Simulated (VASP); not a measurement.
# TaN: structure and properties in VASP, part 3 of 3

What structure does TaN take at this level, and what are its properties? The start is a computed cell from the Materials Project.

VASP 6.6.1; r2SCAN; plane waves and PAW (Ta_pv, N).

So far. Step 4 (Single point with fields (r2SCAN)): In this run the pressure is -0.07 GPa, small enough to go on. Step 5 (Band structure (r2SCAN)): There is no gap at this level. The relaxed cell has a = 4.404 Å (conventional setting).

### 6. Density of states (r2SCAN)

A density of states needs more k-points than a total energy; ISMEAR = -5 takes tetrahedra, and LORBIT projects the states on the PAW spheres. The mesh is finer than in the run before.

Input file INCAR:

```
SYSTEM = TaN
PREC = Accurate
ENCUT = 520
EDIFF = 1E-06
NELM = 100
ISMEAR = -5
SIGMA = 0.05
LREAL = .FALSE.
ALGO = Normal
METAGGA = R2SCAN
LASPH = .TRUE.
NBANDS = 20
LORBIT = 11
LWAVE = .FALSE.
LCHARG = .FALSE.
KPAR = 2
NEDOS = 2001
```

Input file POSCAR:

```
TaN
1.0
    0.0000000000      2.2019661584      2.2019661584
    2.2019661584      0.0000000000      2.2019661584
    2.2019661584      2.2019661584      0.0000000000
Ta N
1 1
Direct
    0.5000000000      0.5000000000      0.5000000000
    0.0000000000      0.0000000000      0.0000000000
```

Input file KPOINTS:

```
Automatic mesh
0
Gamma
15 15 15
0 0 0
```

Potentials, in the order of the species: Ta_pv and N (PBE family, release 64).

The run is started by

```console
$ mpirun -np 2 vasp_std
```

What it wrote:

```text
[... set-up lines as in an earlier step ...]
 entering main loop
       N       E                     dE             d eps       ncg     rms          rms(c)
DAV:   1     0.632514149560E+02    0.63251E+02   -0.82398E+03  4816   0.872E+02
DAV:   2    -0.637601326373E+02   -0.12701E+03   -0.11930E+03  5576   0.271E+02
DAV:   3    -0.671740325388E+02   -0.34139E+01   -0.33710E+01  5732   0.401E+01
DAV:   4    -0.671838761233E+02   -0.98436E-02   -0.98446E-02  5284   0.233E+00
DAV:   5    -0.671838975263E+02   -0.21403E-04   -0.21407E-04  5512   0.106E-01    0.247E+01
DAV:   6    -0.595247406383E+02    0.76592E+01   -0.25682E+00  5428   0.204E+01    0.917E+00
DAV:   7    -0.596311307868E+02   -0.10639E+00   -0.54100E-01  5092   0.516E+00    0.621E+00
DAV:   8    -0.596468140310E+02   -0.15683E-01   -0.76756E-02  5308   0.253E+00    0.230E+00
DAV:   9    -0.596294484444E+02    0.17366E-01   -0.21115E-02  5352   0.138E+00    0.279E-01
DAV:  10    -0.596302241464E+02   -0.77570E-03   -0.24914E-03  5228   0.405E-01    0.741E-02
DAV:  11    -0.596302526793E+02   -0.28533E-04   -0.14478E-04  5500   0.990E-02    0.360E-02
DAV:  12    -0.596302451000E+02    0.75793E-05   -0.19246E-05  5436   0.419E-02    0.933E-03
DAV:  13    -0.596302458608E+02   -0.76080E-06   -0.10954E-06  4960   0.799E-03
   1 F= -.59630246E+02 E0= -.59630246E+02  d E =0.000000E+00
 -----------------------------------------------------------------------------
|                                                                             |
|           W    W    AA    RRRRR   N    N  II  N    N   GGGG   !!!           |
|           W    W   A  A   R    R  NN   N  II  NN   N  G    G  !!!           |
|           W    W  A    A  R    R  N N  N  II  N N  N  G       !!!           |
|           W WW W  AAAAAA  RRRRR   N  N N  II  N  N N  G  GGG   !            |
|           WW  WW  A    A  R   R   N   NN  II  N   NN  G    G                |
|           W    W  A    A  R    R  N    N  II  N    N   GGGG   !!!           |
|                                                                             |
|     Tetrahedron method does not include variations of the Fermi             |
|     occupations, so forces and stress will be inaccurate. We suggest        |
|     using a different smearing scheme ISMEAR = 1 or 2 for metals in         |
|     relaxations.                                                            |
|                                                                             |
 -----------------------------------------------------------------------------
```

Wall time 55 s (2 MPI ranks of Intel Xeon Platinum 8488C (Sapphire Rapids), shared host); peak memory 0.34 GiB; 1.8 min of CPU time.

Parts of OUTCAR (step 6):

```text
   k-points           NKPTS =    120   k-points in BZ     NKDIM =    120   number of bands    NBANDS=     20

   NELECT =      16.0000    total number of electrons

 E-fermi :   9.5566

 k-point     1 :       0.0000    0.0000    0.0000
  band No.  band energies     occupation
    ...
      6       5.4316      2.00000
      7       5.4316      2.00000
      8       7.4094      2.00000
      9       7.4094      2.00000
     10       7.4094      2.00000
     11       9.6935      0.00000
     12       9.6935      0.00000
     13      11.3046      0.00000
     14      19.1010      0.00000
     15      19.5418      0.00000
    ...

  Total        0.0055785      0.0055785      0.0055785     -0.0000000      0.0000000      0.0000000
  in kB        0.4185694      0.4185694      0.4185694     -0.0000000      0.0000000      0.0000000
  external PRESSURE =       0.4185694 kB  Pullay stress =       0.0000000 kB

 POSITION                                       TOTAL-FORCE (eV/Angst)
 -----------------------------------------------------------------------------------
      2.20197      2.20197      2.20197        -0.000000     -0.000000     -0.000000
      0.00000      0.00000      0.00000         0.000000      0.000000      0.000000
 -----------------------------------------------------------------------------------
    total drift:                                0.000000     -0.000000     -0.000000

  FREE ENERGIE OF THE ION-ELECTRON SYSTEM (eV)
  ---------------------------------------------------
  free  energy   TOTEN  =       -59.6302458608 eV

  energy  without entropy=      -59.6302458608  energy(sigma->0) =      -59.63024586

[... 6 parts as in an earlier step ...]

[... 10 further parts left out ...]
```

With tetrahedra the forces and stress of a metal are not exact derivatives of the energy.

This step gave:

```yaml
irreducible_k_points: 120
free_energy_toten: -59.6302 eV
fermi_energy: 9.557 eV
pressure: 0.04186 GPa
dos_at_the_fermi_level: 0.6777 states/eV/cell
```

The density of states has structure finer than the step of the table below, so its rows give means over 1 eV, whole bins alone (the curve runs from -12.0 to 7.92 eV). Peaks (eV: height): total -7.2: 4.49, 2.0: 2.40, 5.0: 1.76, 7.8: 1.09; Ta d -7.2: 0.833, 2.0: 1.75, 3.2: 1.45, 5.0: 0.910; N p -7.2: 1.71, 7.8: 0.287; Ta s -9.5: 0.108, 3.5: 0.0576, 5.0: 0.0726; N s 5.0: 0.164.

States under -12.0 eV and over 7.9 eV are left out. The density of states by energy, zero at the Fermi level; means over each step; values in states/eV/cell:

```csv
energy (eV),total,Ta d,N p,Ta s,N s,Ta p
-11,0.0210,0.00338,0.00569,0.00339,9.2e-5,1.2e-4
-10,0.373,0.0604,0.108,0.0512,0.00317,0.00593
-9,0.885,0.144,0.288,0.0911,0.00901,0.0270
-8,1.09,0.248,0.410,0.0356,0.00624,0.0410
-7,2.50,0.558,0.967,0.00942,0.00690,0.149
-6,0.895,0.190,0.371,0.00390,0.00249,0.0382
-5,0.246,0.0372,0.117,6.1e-4,4.4e-4,0.0101
-4,0.158,0.0631,0.0375,6.5e-4,2.6e-4,0.00315
-3,0.301,0.148,0.0507,0.00196,9.2e-4,0.00233
-2,0.493,0.275,0.0647,0.00376,0.00212,0.00152
-1,0.665,0.383,0.0866,0.00641,0.00433,0.00178
0,0.761,0.477,0.0843,0.00648,0.00554,0.00296
1,1.11,0.768,0.107,0.00962,0.00741,0.00395
2,1.89,1.38,0.180,0.0249,0.0211,0.00462
3,1.58,1.20,0.112,0.0386,0.0378,0.00769
4,0.940,0.553,0.0863,0.0516,0.0780,0.0197
5,1.24,0.626,0.130,0.0515,0.112,0.0632
6,0.661,0.327,0.121,0.0237,0.0274,0.0358
7,0.601,0.306,0.145,0.0137,0.00838,0.0277
```

The finer mesh and the other smearing move the Fermi level by -0.05 eV from the 10×10×10 run, a small shift, which tests the Fermi level alone. Of the states within 0.3 eV of the Fermi level, the largest shares in the PAW spheres are Ta d 63 % and N p 11 %. The rest lies in smaller channels or between the spheres.

### 7. Field gradients at the nuclei (r2SCAN)

Field gradients probe how far the charge around each nucleus departs from cubic symmetry; LASPH keeps the non-spherical terms inside the spheres.

Input file INCAR:

```
SYSTEM = TaN
PREC = Accurate
ENCUT = 520
EDIFF = 1E-07
NELM = 100
ISMEAR = 0
SIGMA = 0.05
LREAL = .FALSE.
ALGO = Normal
METAGGA = R2SCAN
LASPH = .TRUE.
NBANDS = 14
LORBIT = 11
LWAVE = .FALSE.
LCHARG = .FALSE.
KPAR = 2
LEFG = .TRUE.
```

POSCAR is that of step 6.

Input file KPOINTS:

```
Automatic mesh
0
Gamma
10 10 10
0 0 0
```

The run is started by

```console
$ mpirun -np 2 vasp_std
```

What it wrote:

```text
[... set-up lines as in an earlier step ...]
 entering main loop
       N       E                     dE             d eps       ncg     rms          rms(c)
[... 12 cycles as in an earlier step ...]
DAV:  13    -0.596385025789E+02    0.36665E-06   -0.54610E-07  1604   0.708E-03    0.798E-03
DAV:  14    -0.596385027691E+02   -0.19023E-06   -0.38107E-07  1442   0.530E-03    0.333E-04
DAV:  15    -0.596385027234E+02    0.45706E-07   -0.17830E-08   700   0.138E-03
ion   1
     0.0000000     0.0000000     0.0000000    -0.0000000     0.0000000     0.0000000
     0.0000657     0.0000000     0.0000000    -0.0000000     0.0000000     0.0000000
     0.0000905     0.0000000     0.0000000    -0.0000000     0.0000000     0.0000000
     0.0001247     0.0000000     0.0000000    -0.0000000     0.0000000     0.0000000
     0.0001717     0.0000000     0.0000000    -0.0000000     0.0000000     0.0000000

     0.0000000     0.0000000     0.0000000     0.0000000     0.0000000    -0.0000000
     0.0000657     0.0000000     0.0000000     0.0000000     0.0000000    -0.0000000
     0.0000905     0.0000000     0.0000000     0.0000000     0.0000000    -0.0000000
     0.0001247     0.0000000     0.0000000     0.0000000     0.0000000    -0.0000000
     0.0001717     0.0000000     0.0000000     0.0000000     0.0000000    -0.0000000

ion   2
     0.0000000    -0.0000000     0.0000000    -0.0000000     0.0000000    -0.0000000
     0.0000281    -0.0000000     0.0000000    -0.0000000     0.0000000    -0.0000000
     0.0000381    -0.0000000     0.0000000    -0.0000000     0.0000000    -0.0000000
     0.0000517    -0.0000000     0.0000000    -0.0000000     0.0000000    -0.0000000
     0.0000701    -0.0000000     0.0000000    -0.0000000     0.0000000    -0.0000000

     0.0000000     0.0000000     0.0000000    -0.0000000     0.0000000    -0.0000000
     0.0000281     0.0000000     0.0000000    -0.0000000     0.0000000    -0.0000000
     0.0000381     0.0000000     0.0000000    -0.0000000     0.0000000    -0.0000000
     0.0000517     0.0000000     0.0000000    -0.0000000     0.0000000    -0.0000000
     0.0000701     0.0000000     0.0000000    -0.0000000     0.0000000    -0.0000000

   1 F= -.59638503E+02 E0= -.59637912E+02  d E =-.118112E-02
```

It took 26 s on 2 MPI ranks; peak memory 0.28 GiB.

From OUTCAR (step 7):

```text
   NELECT =      16.0000    total number of electrons

 E-fermi :   9.6066

 k-point     1 :       0.0000    0.0000    0.0000
  band No.  band energies     occupation
    ...
      6       5.4450      2.00000
      7       5.4450      2.00000
      8       7.4053      2.00000
      9       7.4053      2.00000
     10       7.4053      2.00000
     11       9.6869      0.02324
     12       9.6869      0.02324
     13      11.3078      0.00000
     14      19.0785      0.00000

  Total       -0.0075872     -0.0075872     -0.0075872      0.0000000      0.0000000      0.0000000
  in kB       -0.5692868     -0.5692868     -0.5692868      0.0000000      0.0000000      0.0000000
  external PRESSURE =      -0.5692868 kB  Pullay stress =       0.0000000 kB

 POSITION                                       TOTAL-FORCE (eV/Angst)
 -----------------------------------------------------------------------------------
      2.20197      2.20197      2.20197         0.000000      0.000000      0.000000
      0.00000      0.00000      0.00000        -0.000000     -0.000000     -0.000000
 -----------------------------------------------------------------------------------
    total drift:                                0.000000     -0.000000     -0.000000

  FREE ENERGIE OF THE ION-ELECTRON SYSTEM (eV)
  ---------------------------------------------------
  free  energy   TOTEN  =       -59.6385027234 eV

  energy  without entropy=      -59.6373216032  energy(sigma->0) =      -59.63791216

 Electric field gradients after diagonalization (V/A^2)
 (convention: |V_zz| > |V_xx| > |V_yy|)
----------------------------------------------------------------------
 ion       V_xx      V_yy      V_zz     asymmetry (V_yy - V_xx)/ V_zz
----------------------------------------------------------------------
   1       0.000     0.000    -0.000       0.000
   2      -0.000    -0.000     0.001       0.000
----------------------------------------------------------------------

[... 10 parts as in an earlier step ...]

[... 7 further parts left out ...]
```

This step gave:

```
SCF cycles           : 15
bands                : 14
irreducible k-points : 47
free energy (TOTEN)  : -59.6385 eV
Fermi energy         : 9.607 eV
pressure             : -0.05693 GPa
```

Electric field gradients, by row:

```csv
atom,Vxx (V/Å²),Vyy (V/Å²),Vzz (V/Å²),asymmetry
Ta1,0,0,0,-
N2,0,0,0.001,-
```

All gradients vanish within the noise.

The run ends at a pressure of -0.06 GPa.

### 8. Outcome

```json
{"relaxed volume": "10.68 Å³/atom", "relaxed conventional cell a, b, c": "4.404, 4.404, 4.404 Å", "space group after relaxing, within 0.02 Å": "Fm-3m (No. 225)", "band gap": "none, a metal", "DOS at the Fermi level": "0.678 states/eV/cell", "largest field gradient Vzz": "zero within the noise on all sites"}
```

**Reading.** With r2SCAN, TaN relaxes to 10.68 Å³/atom in space group Fm-3m (held by the symmetry of the run) and comes out as a metal. Band structure (r2SCAN): Of the bands kept, 3 cross the Fermi level on this path. Spin-orbit coupling is left out, and with elements this heavy it would split and shift bands near the Fermi level. No search among competing phases was made, and a listed structure need not be the one stable at ambient conditions. All values are for a static lattice at zero temperature.

[Lines on the potential files, build, host, timing and source positions are cut from VASP's logs without a mark.]

[Logs are printed without paths, hosts, clocks, repeated set-up lines and the standing remarks that a program may print on its own settings, such as how far it seeks lower states.]

[Hosts, paths, dates, database ids (printed as entryN), source tags and the programs' standing remarks are cut or masked in the printed files.]

[A measured line is paired with the nearest computed mode of its activity, which favours agreement.]

[In band tables of VASP the shares of atoms and orbitals are scaled to a sum of 1 inside the atoms' spheres.]
